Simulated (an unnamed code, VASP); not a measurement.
# Te2Pt (Moncheite): VASP beside the unnamed code

One calculation is typed for both programs; each brings its own data sets and cutoff. How far apart do they land? The cell comes out of the VASP series on this material, whose earlier steps may have relaxed, scaled or displaced it; both programs get it as it stands.

Program: the unnamed code. Level of theory: plane waves, with VASP 6.6.1 beside it; zone-centre phonons at PBE with D3(BJ). Results are calculated unless marked as measured.

### Step 1. Set-up

Symmetry: P-3m1, No. 164, trigonal system. The conventional cell has a = 4.046 Å, b = 4.046 Å, c = 5.124 Å, α = 90.00°, β = 90.00°, γ = 120.00°. Te has 3 Pt at 2.70 Å nearest. Nearest to Pt lie 6 Te at 2.70 Å. Farther neighbours and most contacts between anions are not listed.

### Step 2. VASP: zone-centre phonons, PBE with D3(BJ)

Second derivatives magnify differences that forces hide, and they need a tight electronic threshold.

Lines of VASP's logs that name or quote its potential files are left out.

Contents of INCAR:

```
SYSTEM = Te2Pt
PREC = Accurate
ENCUT = 400
EDIFF = 1E-08
NELM = 100
ISMEAR = 1
SIGMA = 0.2
LREAL = .FALSE.
ALGO = Normal
GGA = PE
IVDW = 12
NBANDS = 17
LORBIT = 11
LWAVE = .FALSE.
LCHARG = .FALSE.
KPAR = 2
IBRION = 6
NFREE = 2
POTIM = 0.015
ISIF = 2
NSW = 1
```

Contents of POSCAR:

```
Te2Pt
1.0
    4.0457316313      0.0000000000      0.0000000000
   -2.0228658157      3.5037063697      0.0000000000
    0.0000000000      0.0000000000      5.1244101219
Te Pt
2 1
Direct
    0.3333333333      0.6666666667      0.2653140221
    0.6666666667      0.3333333333      0.7346859779
    0.0000000000      0.0000000000      0.0000000000
```

Contents of KPOINTS:

```
Automatic mesh
0
Gamma
11 11 8
0 0 0
```

The projector-augmented-wave data sets are Te and Pt (PBE family, release 64).

Run with:

```sh
$ mpirun -np 2 vasp_std
```

Numbers of over 12 decimals in the logs are rounded to 6 here.

Output:

```text
[banner, memory and clock lines left out]
running    2 mpi-ranks, on    1 nodes
 distrk:  each k-point on    1 cores,    2 groups
 distr:  one band on    1 cores,    1 groups

 POSCAR found type information on POSCAR TePt
 POSCAR found :  2 types and       3 ions
 LDA part: xc-table for (Slater+PW92), standard interpolation
 POSCAR, INCAR and KPOINTS ok, starting setup
 FFT: planning ... GRIDC
 FFT: planning ... GRID_SOFT
 FFT: planning ... GRID
 WAVECAR not read
 entering main loop
       N       E                     dE             d eps       ncg     rms          rms(c)
DAV:   1     0.862700160602E+02    0.86270E+02   -0.80419E+03  3804   0.884E+02
DAV:   2    -0.104929386194E+02   -0.96763E+02   -0.94338E+02  4802   0.179E+02
DAV:   3    -0.138485568093E+02   -0.33556E+01   -0.33287E+01  4437   0.345E+01
DAV:   4    -0.138909569511E+02   -0.42400E-01   -0.42389E-01  5267   0.423E+00
DAV:   5    -0.138915945053E+02   -0.63755E-03   -0.63754E-03  4619   0.415E-01    0.131E+01
DAV:   6    -0.136415742242E+02    0.25002E+00   -0.21469E+00  3897   0.124E+01    0.873E+00
DAV:   7    -0.135420762311E+02    0.99498E-01   -0.54132E-01  3845   0.697E+00    0.383E+00
DAV:   8    -0.135171815678E+02    0.24895E-01   -0.72160E-02  4133   0.222E+00    0.899E-01
DAV:   9    -0.135161112942E+02    0.10703E-02   -0.73944E-03  4226   0.706E-01    0.384E-01
DAV:  10    -0.135161756665E+02   -0.64372E-04   -0.10847E-03  4334   0.210E-01    0.782E-02
DAV:  11    -0.135161636744E+02    0.11992E-04   -0.12943E-04  4420   0.788E-02    0.558E-02
DAV:  12    -0.135161662601E+02   -0.25858E-05   -0.77291E-06  4590   0.174E-02    0.359E-02
DAV:  13    -0.135161665038E+02   -0.24361E-06   -0.45976E-06  3883   0.153E-02    0.752E-03
DAV:  14    -0.135161660168E+02    0.48696E-06   -0.14963E-06  4704   0.915E-03    0.942E-04
DAV:  15    -0.135161660884E+02   -0.71639E-07   -0.10015E-07  4020   0.202E-03    0.551E-04
DAV:  16    -0.135161660824E+02    0.59990E-08   -0.35685E-09  3435   0.431E-04
   1 F= -.15208872E+02 E0= -.15208139E+02  d E =-.219695E-02
[... from here on, the cycles between the ionic steps are left out ...]
   2 F= -.15208249E+02 E0= -.15207523E+02  d E =-.217923E-02
   3 F= -.15208249E+02 E0= -.15207523E+02  d E =-.217924E-02
   4 F= -.15208794E+02 E0= -.15208141E+02  d E =-.196171E-02
   5 F= -.15207098E+02 E0= -.15206305E+02  d E =-.237868E-02
   6 F= -.15207535E+02 E0= -.15206804E+02  d E =-.219485E-02
   7 F= -.15207535E+02 E0= -.15206804E+02  d E =-.219486E-02
   8 F= -.15207678E+02 E0= -.15206944E+02  d E =-.220132E-02
 Finite differences progress:
  Degree of freedom:   4/  4
  Displacement:        1/  2
  Total:               7/  8
 bond charge predicted
       N       E                     dE             d eps       ncg     rms          rms(c)
DAV:   1    -0.135096143263E+02    0.53584E-02   -0.49500E+00  3747   0.114E+01    0.439E-01
DAV:   2    -0.135155814501E+02   -0.59671E-02   -0.59439E-02  4042   0.168E+00    0.179E-01
DAV:   3    -0.135151974891E+02    0.38396E-03   -0.14523E-03  4732   0.249E-01    0.122E-01
DAV:   4    -0.135149803437E+02    0.21715E-03   -0.11981E-03  4053   0.184E-01    0.325E-02
DAV:   5    -0.135149744506E+02    0.58930E-05   -0.46136E-05  4221   0.528E-02    0.164E-02
DAV:   6    -0.135149724066E+02    0.20440E-05   -0.17191E-05  4203   0.250E-02    0.115E-02
DAV:   7    -0.135149728184E+02   -0.41180E-06   -0.12513E-06  4553   0.799E-03    0.194E-03
DAV:   8    -0.135149727528E+02    0.65568E-07   -0.42967E-07  4043   0.360E-03    0.100E-03
DAV:   9    -0.135149727594E+02   -0.65511E-08   -0.35019E-08  4543   0.107E-03
   9 F= -.15207678E+02 E0= -.15206944E+02  d E =-.220132E-02
 Finite differences progress:
  Degree of freedom:   4/  4
  Displacement:        2/  2
  Total:               8/  8
```

From OUTCAR (step 2):

```text
ion  position               nearest neighbor table
   1  0.333  0.667  0.265-   3 2.70   3 2.70   3 2.70   2 3.35   2 3.35   2 3.35   2 3.58   2 3.58
                             2 3.58
   2  0.667  0.333  0.735-   3 2.70   3 2.70   3 2.70   1 3.35   1 3.35   1 3.35   1 3.58   1 3.58
                             1 3.58
   3  0.000  0.000  0.000-   1 2.70   2 2.70   2 2.70   1 2.70   2 2.70   1 2.70

  LATTYP: Found a hexagonal cell.
 ALAT       =     4.0457316313
 C/A-ratio  =     1.2666213652

 Subroutine GETGRP returns: Found 12 space group operations
 (whereof 12 operations were pure point group operations)

The static configuration has the point symmetry D_3d.

 Found    110 irreducible k-points:

   k-points           NKPTS =    110   k-points in BZ     NKDIM =    110   number of bands    NBANDS=     17

   dimension x,y,z NGX =    28 NGY =   28 NGZ =   36
   dimension x,y,z NGXF=    56 NGYF=   56 NGZF=   72

   ENCUT  =  400.0 eV  29.40 Ry    5.42 a.u.   6.60  6.60  8.36*2*pi/ulx,y,z

   NELECT =      22.0000    total number of electrons

 k-points in reciprocal lattice and weights: Automatic mesh
   0.00000000  0.00000000  0.00000000       0.001
   0.09090909 -0.00000000  0.00000000       0.006
   0.18181818 -0.00000000  0.00000000       0.006
   0.27272727  0.00000000  0.00000000       0.006
   0.36363636  0.00000000  0.00000000       0.006
   0.45454545 -0.00000000  0.00000000       0.006
   0.09090909  0.09090909  0.00000000       0.006
   0.18181818  0.09090909  0.00000000       0.012
   0.27272727  0.09090909  0.00000000       0.012
[...]
0.27272727  0.27272727  0.50000000       0.006
   0.36363636  0.27272727  0.50000000       0.006

 Edisp (eV)   -1.69270

 average (electrostatic) potential at core
       1 -86.4632       2 -86.4799       3 -65.9448

 E-fermi :   8.7997

 k-point     1 :       0.0000    0.0000    0.0000
  band No.  band energies     occupation
    ...
      6       5.1103      2.00000
      7       5.1103      2.00000
      8       6.1613      2.00000
      9       8.3402      2.00545
     10       8.3402      2.00545
     11       9.6465     -0.00000
     12       9.6465     -0.00000
     13      10.4196     -0.00000
     14      11.4349     -0.00000
     15      13.0356      0.00000
    ...

 k-point     2 :       0.0909   -0.0000    0.0000
  band No.  band energies     occupation
    ...
      6       5.0348      2.00000
      7       5.0681      2.00000
      8       6.0525      2.00000
      9       7.6965      2.00000
     10       8.0199      2.00000
     11       9.1231     -0.04458
     12       9.9298     -0.00000
     13      10.7214     -0.00000
     14      12.0195     -0.00000
     15      13.4480      0.00000
    ...

 k-point     3 :       0.1818   -0.0000    0.0000
  band No.  band energies     occupation
    ...
      7       4.9695      2.00000
      8       5.6919      2.00000
      9       6.8648      2.00000
     10       7.4098      2.00000
     11       8.3345      2.00487
     12      10.4308     -0.00000
     13      10.7189     -0.00000
     14      12.7617     -0.00000
     15      13.6576      0.00000
     16      15.2956      0.00000
    ...

 Edisp (eV)   -1.69270

  Total       0.07355     0.07355    -0.17717    -0.00000     0.00000    -0.00000
  in kB       1.62227     1.62227    -3.90777    -0.00000     0.00000    -0.00000
  external pressure =       -0.22 kB  Pullay stress =        0.00 kB

  energy-cutoff  :      400.00
  volume of cell :       72.64
      direct lattice vectors                 reciprocal lattice vectors
     4.045731631  0.000000000  0.000000000     0.247174082  0.142706022  0.000000000
    -2.022865816  3.503706370  0.000000000     0.000000000  0.285412045  0.000000000
     0.000000000  0.000000000  5.124410122     0.000000000  0.000000000  0.195144412

 POSITION                                       TOTAL-FORCE (eV/Angst)
 -----------------------------------------------------------------------------------
     -0.00000      2.33580      1.35958        -0.000000     -0.000000     -0.021409
      2.02287      1.16790      3.76483        -0.000000      0.000000     -0.137883
      0.00000      0.00000     -0.01500         0.000000      0.000000      0.159292
 -----------------------------------------------------------------------------------
    total drift:                                0.000000      0.000000     -0.000019

  FREE ENERGIE OF THE ION-ELECTRON SYSTEM (eV)
  ---------------------------------------------------
  free  energy   TOTEN  =       -15.2076776542 eV

  energy  without entropy=      -15.2054763305  energy(sigma->0) =      -15.20694388

 Eigenvectors and eigenvalues of the dynamical matrix
 ----------------------------------------------------

   1 f  =    5.123793 THz    32.193738 2PiTHz  170.911321 cm-1    21.190294 meV
             X         Y         Z           dx          dy          dz
     -0.000000  2.335804  1.359578     0.106960   -0.452848    0.000000
      2.022866  1.167902  3.764832     0.106960   -0.452848    0.000000
      0.000000  0.000000  0.000000    -0.173087    0.732814    0.000000

   2 f  =    5.123793 THz    32.193738 2PiTHz  170.911321 cm-1    21.190294 meV
             X         Y         Z           dx          dy          dz
     -0.000000  2.335804  1.359578     0.452848    0.106960    0.000000
      2.022866  1.167902  3.764832     0.452848    0.106960   -0.000000
      0.000000  0.000000  0.000000    -0.732814   -0.173087    0.000000

   3 f  =    4.845394 THz    30.444508 2PiTHz  161.624943 cm-1    20.038930 meV
             X         Y         Z           dx          dy          dz
     -0.000000  2.335804  1.359578    -0.000000    0.000000   -0.465477
      2.022866  1.167902  3.764832    -0.000000    0.000000   -0.465477
      0.000000  0.000000  0.000000     0.000000    0.000000    0.752769

   4 f  =    4.620389 THz    29.030758 2PiTHz  154.119575 cm-1    19.108383 meV
             X         Y         Z           dx          dy          dz
     -0.000000  2.335804  1.359578    -0.000000   -0.000000    0.707107
      2.022866  1.167902  3.764832    -0.000000    0.000000   -0.707107
      0.000000  0.000000  0.000000     0.000000    0.000000    0.000000

   5 f  =    3.134764 THz    19.696300 2PiTHz  104.564456 cm-1    12.964334 meV
             X         Y         Z           dx          dy          dz
     -0.000000  2.335804  1.359578    -0.162539    0.688172    0.000000
      2.022866  1.167902  3.764832     0.162539   -0.688172   -0.000000
      0.000000  0.000000  0.000000     0.000000    0.000000    0.000000

   6 f  =    3.134764 THz    19.696300 2PiTHz  104.564456 cm-1    12.964334 meV
             X         Y         Z           dx          dy          dz
     -0.000000  2.335804  1.359578     0.688172    0.162539    0.000000
      2.022866  1.167902  3.764832    -0.688172   -0.162539   -0.000000
      0.000000  0.000000  0.000000     0.000000    0.000000    0.000000

   7 f/i=    0.000473 THz     0.002971 2PiTHz    0.015773 cm-1     0.001956 meV
             X         Y         Z           dx          dy          dz
     -0.000000  2.335804  1.359578    -0.000000    0.000000   -0.532288
      2.022866  1.167902  3.764832    -0.000000    0.000000   -0.532288
      0.000000  0.000000  0.000000     0.000000    0.000000   -0.658284

   8 f/i=    0.001124 THz     0.007062 2PiTHz    0.037490 cm-1     0.004648 meV
             X         Y         Z           dx          dy          dz
     -0.000000  2.335804  1.359578     0.155421   -0.509247    0.000000
      2.022866  1.167902  3.764832     0.155421   -0.509247   -0.000000
      0.000000  0.000000  0.000000     0.192088   -0.629386    0.000000

   9 f/i=    0.001124 THz     0.007062 2PiTHz    0.037490 cm-1     0.004648 meV
             X         Y         Z           dx          dy          dz
     -0.000000  2.335804  1.359578     0.509247    0.155421   -0.000000
      2.022866  1.167902  3.764832     0.509247    0.155421    0.000000
      0.000000  0.000000  0.000000     0.629386    0.192088    0.000000

 ELASTIC MODULI CONTR FROM IONIC RELAXATION (kBar)
 Direction    XX          YY          ZZ          XY          YZ          ZX
 --------------------------------------------------------------------------------
 XX        -385.2051   -228.8726   -328.1622      0.0000    146.6628     -0.0000
 YY        -228.8726   -385.2051   -328.1622      0.0000   -146.6628      0.0000
 ZZ        -328.1622   -328.1622   -350.7388      0.0000     -0.0000      0.0000
 XY           0.0000      0.0000      0.0000    -78.1662      0.0000    146.6628
 YZ         146.6628   -146.6628     -0.0000      0.0000   -275.1825      0.0000
 ZX          -0.0000      0.0000      0.0000    146.6628      0.0000   -275.1825
 --------------------------------------------------------------------------------

 total charge
# of ion       s       p       d       tot
------------------------------------------
    1        1.398   1.858   0.074   3.329
    2        1.398   1.858   0.074   3.329
    3        0.672   0.623   8.097   9.391
--------------------------------------------------
tot          3.467   4.338   8.244  16.050

[... 3 further parts left out ...]
```

CONTCAR:

```
Te2Pt
   1.00000000000000
     4.0457316312999998    0.0000000000000000    0.0000000000000000
    -2.0228658156999999    3.5037063697000002    0.0000000000000000
     0.0000000000000000    0.0000000000000000    5.1244101218999996
  Te              Pt
     2     1
Direct
     0.3333333332999970    0.6666666667000030    0.2653140221000001
     0.6666666667000030    0.3333333332999970    0.7346859778999999
     0.0000000000000000    0.0000000000000000   -0.0029271661797511
```

(Continued in part 2 of 2.)

[Lines on the potential files, build, host, timing and source positions are cut from VASP's logs without a mark.]

[Logs are printed without paths, hosts, clocks, repeated set-up lines and the standing remarks that a program may print on its own settings, such as how far it seeks lower states.]

[Hosts, paths, dates, database ids (printed as entryN), source tags and the programs' standing remarks are cut or masked in the printed files.]
